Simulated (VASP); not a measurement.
# CrRu (P-6m2) in VASP: single point with PBEsol

Aim: the single point of CrRu with PBEsol.

Program: VASP 6.6.1. These are calculated values, not measurements. Logs are shortened: lines on timing, memory, paths and dates and some standing lists are left out, and cuts for length are marked.

## (1) The cell of the first run

It takes space group P-6m2 (No. 187, hexagonal). The conventional cell has a = 2.635 Å, b = 2.635 Å, c = 4.142 Å, α = 90.00°, β = 90.00°, γ = 120.00°. Within 3.4 Å of Cr (site symmetry -6m2) lie 6 Ru at 2.57 Å and 6 Cr at 2.63 Å. Within 3.4 Å of Ru (site symmetry -6m2) lie 6 Cr at 2.57 Å and 6 Ru at 2.63 Å.

## (2) Single point, PBEsol, collinear spin, ferromagnetic start

The input, INCAR:

```
SYSTEM = CrRu
ALGO = Normal
EDIFF = 1E-6
ENCUT = 520
GGA = PS
ISIF = 2
ISMEAR = -1
ISPIN = 2
LASPH = .TRUE.
LCHARG = .FALSE.
LMAXMIX = 4
LORBIT = 11
LREAL = .FALSE.
LWAVE = .FALSE.
MAGMOM = 3 0
NBANDS = 24
NELM = 150
PREC = Accurate
SIGMA = 0.05
```

The input, KPOINTS:

```
k-points
0
G
  11 11 6
  0 0 0
```

The input, POSCAR:

```
CrRu
1.0
    2.6346369986      0.0000000000      0.0000000000
   -1.3173184993      2.2816625705      0.0000000000
    0.0000000000      0.0000000000      4.1418841266
Cr Ru
1 1
Direct
    0.6666666667      0.3333333333      0.0000000000
    0.3333333333      0.6666666667      0.5000000000
```

Potentials or basis: VASP PAW PBE potentials, release 64 (Cr_pv, Ru_pv).

Launch:

```bash
cat potpaw_PBE.64/Cr_pv/POTCAR potpaw_PBE.64/Ru_pv/POTCAR > POTCAR
mpirun -np 1 vasp_std > vasp.out
```

OUTCAR:

```text
SYSTEM = CrRu
   EDIFF = 1E-6
   ENCUT = 520
   GGA = PS
   ISIF = 2
   ISMEAR = -1
   ISPIN = 2
   LASPH = .TRUE.
   LORBIT = 11
   LREAL = .FALSE.
   NELM = 150
   PREC = Accurate

 ion  position               nearest neighbor table
   1  0.667  0.333  0.000-   2 2.57   2 2.57   2 2.57   2 2.57   2 2.57   2 2.57
   2  0.333  0.667  0.500-   1 2.57   1 2.57   1 2.57   1 2.57   1 2.57   1 2.57

  LATTYP: Found a hexagonal cell.
 ALAT       =     2.6346369986
 C/A-ratio  =     1.5720891071

  Lattice vectors:

 A1 = (   2.6346369986,   0.0000000000,   0.0000000000)
 A2 = (  -1.3173184993,   2.2816625705,   0.0000000000)
 A3 = (   0.0000000000,   0.0000000000,   4.1418841266)

Analysis of symmetry for initial positions (statically):
=====================================================================
 Subroutine PRICEL returns:
 Original cell was already a primitive cell.

 Routine SETGRP: Setting up the symmetry group for a
 hexagonal supercell.

 Subroutine GETGRP returns: Found 12 space group operations
 (whereof 12 operations were pure point group operations)
 out of a pool of 24 trial point group operations.

The static configuration has the point symmetry D_3h.

Analysis of symmetry for dynamics (positions and initial velocities):
=====================================================================
 Subroutine PRICEL returns:
 Original cell was already a primitive cell.

 Routine SETGRP: Setting up the symmetry group for a
 hexagonal supercell.

 Subroutine GETGRP returns: Found 12 space group operations
 (whereof 12 operations were pure point group operations)
 out of a pool of 24 trial point group operations.

The dynamic configuration has the point symmetry D_3h.

Analysis of structural, dynamic, and magnetic symmetry:
=====================================================================
 Subroutine PRICEL returns:
 Original cell was already a primitive cell.

 Routine SETGRP: Setting up the symmetry group for a
 hexagonal supercell.

 Subroutine GETGRP returns: Found 12 space group operations
 (whereof 12 operations were pure point group operations)
 out of a pool of 24 trial point group operations.

The overall configuration has the point symmetry D_3h.

 Subroutine INISYM returns: Found 12 space group operations
 (whereof 12 operations are pure point group operations),
 and found     1 'primitive' translations

----------------------------------------------------------------------------------------

                                     Primitive cell

  volume of cell :      24.8983

  direct lattice vectors                    reciprocal lattice vectors
     2.634636999  0.000000000  0.000000000     0.379558930  0.219138450  0.000000000
    -1.317318499  2.281662570  0.000000000     0.000000000  0.438276901  0.000000000
     0.000000000  0.000000000  4.141884127     0.000000000  0.000000000  0.241436015

  length of vectors
     2.634636999  2.634636999  4.141884127     0.438276901  0.438276901  0.241436015

  position of ions in fractional coordinates (direct lattice)
     0.666666667  0.333333333  0.000000000
     0.333333333  0.666666667  0.500000000

  ion indices of the primitive-cell ions
   primitive index   ion index
                 1           1
                 2           2

----------------------------------------------------------------------------------------

 KPOINTS: k-points

Automatic generation of k-mesh.
 Grid dimensions read from file:
 generate k-points for:   11   11    6

 Generating k-lattice:

  Cartesian coordinates                     Fractional coordinates (reciprocal lattice)
     0.034505357  0.019921677  0.000000000     0.090909091  0.000000000  0.000000000
     0.000000000  0.039843355  0.000000000     0.000000000  0.090909091  0.000000000
     0.000000000  0.000000000  0.040239336     0.000000000  0.000000000  0.166666667

  Length of vectors
     0.039843355  0.039843355  0.040239336

  Shift w.r.t. Gamma in fractional coordinates (k-lattice)
     0.000000000  0.000000000  0.000000000

 Subroutine IBZKPT returns following result:
 ===========================================

 Found     64 irreducible k-points:

 Following reciprocal coordinates:
            Coordinates               Weight
  0.000000  0.000000  0.000000      1.000000
  0.090909  0.000000  0.000000      6.000000
  0.181818  0.000000  0.000000      6.000000
  0.272727 -0.000000  0.000000      6.000000
  0.363636  0.000000  0.000000      6.000000
  0.454545  0.000000  0.000000      6.000000
[... 16 lines left out ...]
  0.090909  0.090909  0.166667     12.000000
  0.181818  0.090909  0.166667     24.000000
 [... further k-points ...]
   k-points           NKPTS =     64   k-points in BZ     NKDIM =     64   number of bands    NBANDS=     24
   number of dos      NEDOS =    301   number of ions     NIONS =      2
   total plane-waves  NPLWV =  12800
   dimension x,y,z NGX =    20 NGY =   20 NGZ =   32
   dimension x,y,z NGXF=    40 NGYF=   40 NGZF=   64
   ions per type =               1   1
   NGX,Y,Z   is equivalent  to a cutoff of  12.62, 12.62, 12.84 a.u.
   NGXF,Y,Z  is equivalent  to a cutoff of  25.24, 25.24, 25.69 a.u.
 SYSTEM =  CrRu
   PREC   = accura    normal or accurate (medium, high low for compatibility)
   ISTART =      0    job   : 0-new  1-cont  2-samecut
   ICHARG =      2    charge: 1-file 2-atom 10-const
   ISPIN  =      2    spin polarized calculation?
   LNONCOLLINEAR =      F non collinear calculations
   LSORBIT =      F    spin-orbit coupling
   LASPH  =      T    aspherical Exc in radial PAW
   ENCUT  =  520.0 eV  38.22 Ry    6.18 a.u.   4.90  4.90  7.70*2*pi/ulx,y,z
   NELM   =    150;   NELMIN=  2; NELMDL= -5     # of ELM steps
   EDIFF  = 0.1E-05   stopping-criterion for ELM
   LREAL  =      F    real-space projection
   EDIFFG = 0.1E-04   stopping-criterion for IOM
   NSW    =      0    number of steps for IOM
   IBRION =     -1    ionic relax: 0-MD 1-quasi-New 2-CG
   NFREE  =      0    steps in history (QN), initial steepest desc. (CG)
   ISIF   =      2    stress and relaxation
   ISYM   =      2    0-nonsym 1-usesym 2-fastsym
   POTIM  = 0.5000    time-step for ionic-motion
   TEBEG  =    0.0;   TEEND  =   0.0 temperature during run
   PSTRESS=    0.0 pullay stress
   NELECT =      26.0000    total number of electrons
   NUPDOWN=      -1.0000    fix difference up-down
   EMIN   =  10.00;   EMAX   =-10.00  energy-range for DOS
   EFERMI =   0.00;   METHOD = LEGACY
   ISMEAR =    -1;   SIGMA  =   0.05  broadening in eV -4-tet -1-fermi 0-gaus
   EFERMI_NEDOS =   21; number of points for ismear=-14 and -15
   IALGO  =     38    algorithm
   IMIX   =      4    mixing-type and parameters
     AMIX     =   0.40;   BMIX     =  1.00
     AMIX_MAG =   1.60;   BMIX_MAG =  1.00
  volume/ion in A,a.u.               =      12.45        84.01
  Fermi-wavevector in a.u.,A,eV,Ry     =   1.660896  3.138639 37.532720  2.758577
  Thomas-Fermi vector in A             =   2.748053
   LORBIT       =     11    0 simple, 1 ext, 2 COOP (PROOUT), +10 PAW based schemes
   GGA     = PS    functional components
   LHFCALC =     F    Hartree Fock is set to
   AEXX    =    0.0000 exact exchange contribution
   IVDW    =     0    specifies the selected vdW correction
   LEPSILON=     F    determine dielectric tensor
   LRPA    =     F    only Hartree local field effects (RPA)
 spin polarized calculation
  energy-cutoff  :      520.00
  volume of cell :       24.90
 maximum number of plane-waves:       691
 NGX is ok and might be reduce to    20
   NGX =  9   NGY =  9   NGZ = 15

 number of electron      26.0000002 magnetization      -0.0003662

 number of electron      26.0000002 magnetization       0.0006104

 Free energy of the ion-electron system (eV)
  ---------------------------------------------------
  ext. energy  EPLUGINS =         0.00000000
  ---------------------------------------------------
  free energy    TOTEN  =       -20.15045359 eV

  energy without entropy =      -20.12823270  energy(sigma->0) =      -20.13934314

 E-fermi :  11.7323     XC(G=0): -14.1092

 val. band max:       11.7275038221   @ k =   0.1818   0.1818   0.5000
 cond. band min:      11.7350727322   @ k =   0.3636   0.0000   0.1667
 fundamental gap:      0.0075689101
 Fermi energy:        11.7322525247

 spin component 1

 k-point     1 :       0.0000    0.0000    0.0000
  band No.  band energies     occupation
      1     -31.4854      1.00000
      2     -30.6445      1.00000
      3     -30.6445      1.00000
      4     -30.3746      1.00000
      5     -30.3746      1.00000
      6     -30.3653      1.00000
[... 16 lines left out ...]
     23      31.7577      0.00000
     24      32.6689      0.00000

 k-point     2 :       0.0909    0.0000    0.0000
  band No.  band energies     occupation
      1     -31.4581      1.00000
      2     -30.6890      1.00000
      3     -30.6585      1.00000
      4     -30.4509      1.00000
      5     -30.3883      1.00000
      6     -30.3769      1.00000
[... 16 lines left out ...]
     23      31.8964      0.00000
     24      32.0317      0.00000

 k-point     3 :       0.1818    0.0000    0.0000
  band No.  band energies     occupation
      1     -31.3809      1.00000
      2     -30.8173      1.00000
      3     -30.6967      1.00000
      4     -30.6425      1.00000
      5     -30.4241      1.00000
      6     -30.4118      1.00000
[... 16 lines left out ...]
     23      30.9968      0.00000
     24      31.3139      0.00000
[... 514 lines left out ...]
 k-point    23 :       0.0909    0.0909    0.1667
  band No.  band energies     occupation
      1     -31.3525      1.00000
      2     -30.7548      1.00000
      3     -30.6940      1.00000
      4     -30.6075      1.00000
      5     -30.4400      1.00000
      6     -30.4202      1.00000
[... 16 lines left out ...]
     23      30.3476      0.00000
     24      31.0905      0.00000

 k-point    24 :       0.1818    0.0909    0.1667
  band No.  band energies     occupation
      1     -31.2880      1.00000
      2     -30.8866      1.00000
      3     -30.8385      1.00000
      4     -30.7067      1.00000
      5     -30.4933      1.00000
      6     -30.4548      1.00000
[... 16 lines left out ...]
     23      28.7120      0.00000
     24      30.1073      0.00000

 [... further k-points ...]

 spin component 2

 k-point     1 :       0.0000    0.0000    0.0000
  band No.  band energies     occupation
      1     -31.4851      1.00000
      2     -30.6439      1.00000
      3     -30.6439      1.00000
      4     -30.3746      1.00000
      5     -30.3746      1.00000
      6     -30.3651      1.00000
[... 16 lines left out ...]
     23      31.7578      0.00000
     24      32.6690      0.00000

 k-point     2 :       0.0909    0.0000    0.0000
  band No.  band energies     occupation
      1     -31.4577      1.00000
      2     -30.6884      1.00000
      3     -30.6579      1.00000
      4     -30.4508      1.00000
      5     -30.3882      1.00000
      6     -30.3767      1.00000
[... 16 lines left out ...]
     23      31.8966      0.00000
     24      32.0318      0.00000

 k-point     3 :       0.1818    0.0000    0.0000
  band No.  band energies     occupation
      1     -31.3806      1.00000
      2     -30.8169      1.00000
      3     -30.6962      1.00000
      4     -30.6424      1.00000
      5     -30.4240      1.00000
      6     -30.4116      1.00000
[... 16 lines left out ...]
     23      30.9969      0.00000
     24      31.3140      0.00000
[... 514 lines left out ...]
 k-point    23 :       0.0909    0.0909    0.1667
  band No.  band energies     occupation
      1     -31.3521      1.00000
      2     -30.7542      1.00000
      3     -30.6936      1.00000
      4     -30.6074      1.00000
      5     -30.4399      1.00000
      6     -30.4201      1.00000
[... 16 lines left out ...]
     23      30.3477      0.00000
     24      31.0906      0.00000

 k-point    24 :       0.1818    0.0909    0.1667
  band No.  band energies     occupation
      1     -31.2876      1.00000
      2     -30.8863      1.00000
      3     -30.8382      1.00000
      4     -30.7062      1.00000
      5     -30.4932      1.00000
      6     -30.4547      1.00000
[... 16 lines left out ...]
     23      28.7122      0.00000
     24      30.1074      0.00000

 [... further k-points ...]
[... 5 lines left out ...]
  --------------------------------------------------------------------------------------
  -------------------------------------------------------------------------------------
  Total       -0.0165773     -0.0165773     -0.0305515      0.0000000     -0.0000000      0.0000000
  in kB       -1.0667281     -1.0667281     -1.9659517      0.0000000     -0.0000000      0.0000000
  external PRESSURE =      -1.3664693 kB  Pullay stress =       0.0000000 kB

 VOLUME and BASIS-vectors are now :
 -----------------------------------------------------------------------------
  energy-cutoff  :      520.00
  volume of cell :       24.90
      direct lattice vectors                 reciprocal lattice vectors
     2.634636999  0.000000000  0.000000000     0.379558930  0.219138450  0.000000000
    -1.317318499  2.281662570  0.000000000     0.000000000  0.438276901  0.000000000
     0.000000000  0.000000000  4.141884127     0.000000000  0.000000000  0.241436015

 POSITION                                       TOTAL-FORCE (eV/Angst)
 -----------------------------------------------------------------------------------
      1.31732      0.76055      0.00000        -0.000000      0.000000      0.000000
     -0.00000      1.52111      2.07094         0.000000      0.000000      0.000000
 -----------------------------------------------------------------------------------
    total drift:                                0.000000     -0.000000     -0.000000

  FREE ENERGIE OF THE ION-ELECTRON SYSTEM (eV)
  ---------------------------------------------------
  free  energy   TOTEN  =       -20.1504535862 eV

  energy  without entropy=      -20.1282326965  energy(sigma->0) =      -20.13934314

 total charge

# of ion       s       p       d       tot
------------------------------------------
    1        0.410   6.360   4.203  10.974
    2        0.443   6.337   6.043  12.823
--------------------------------------------------
tot          0.854  12.697  10.246  23.797

 magnetization (x)

# of ion       s       p       d       tot
------------------------------------------
    1        0.000   0.000   0.001   0.001
    2       -0.000   0.000  -0.000  -0.000
--------------------------------------------------
tot          0.000   0.000   0.000   0.000
```

It took 67 s on 1 thread of AMD EPYC 7R43 (Zen 3), shared host; peak memory 0.15 GiB.

Results:

```yaml
Free_energy: -20.1505 eV
Pressure: -0.1 GPa
Band_gap_on_the_k_mesh: zero (filled and empty bands overlap)
Net_moment: 0.00 μB per cell
Valence_electrons_inside_the_program's_atomic_spheres: Cr 10.97; Ru 12.82
```

Caveat: the starting moments collapsed, and a magnetic state may lie lower; the PAW data sets were made with another functional, which shifts forces and pressure a little.
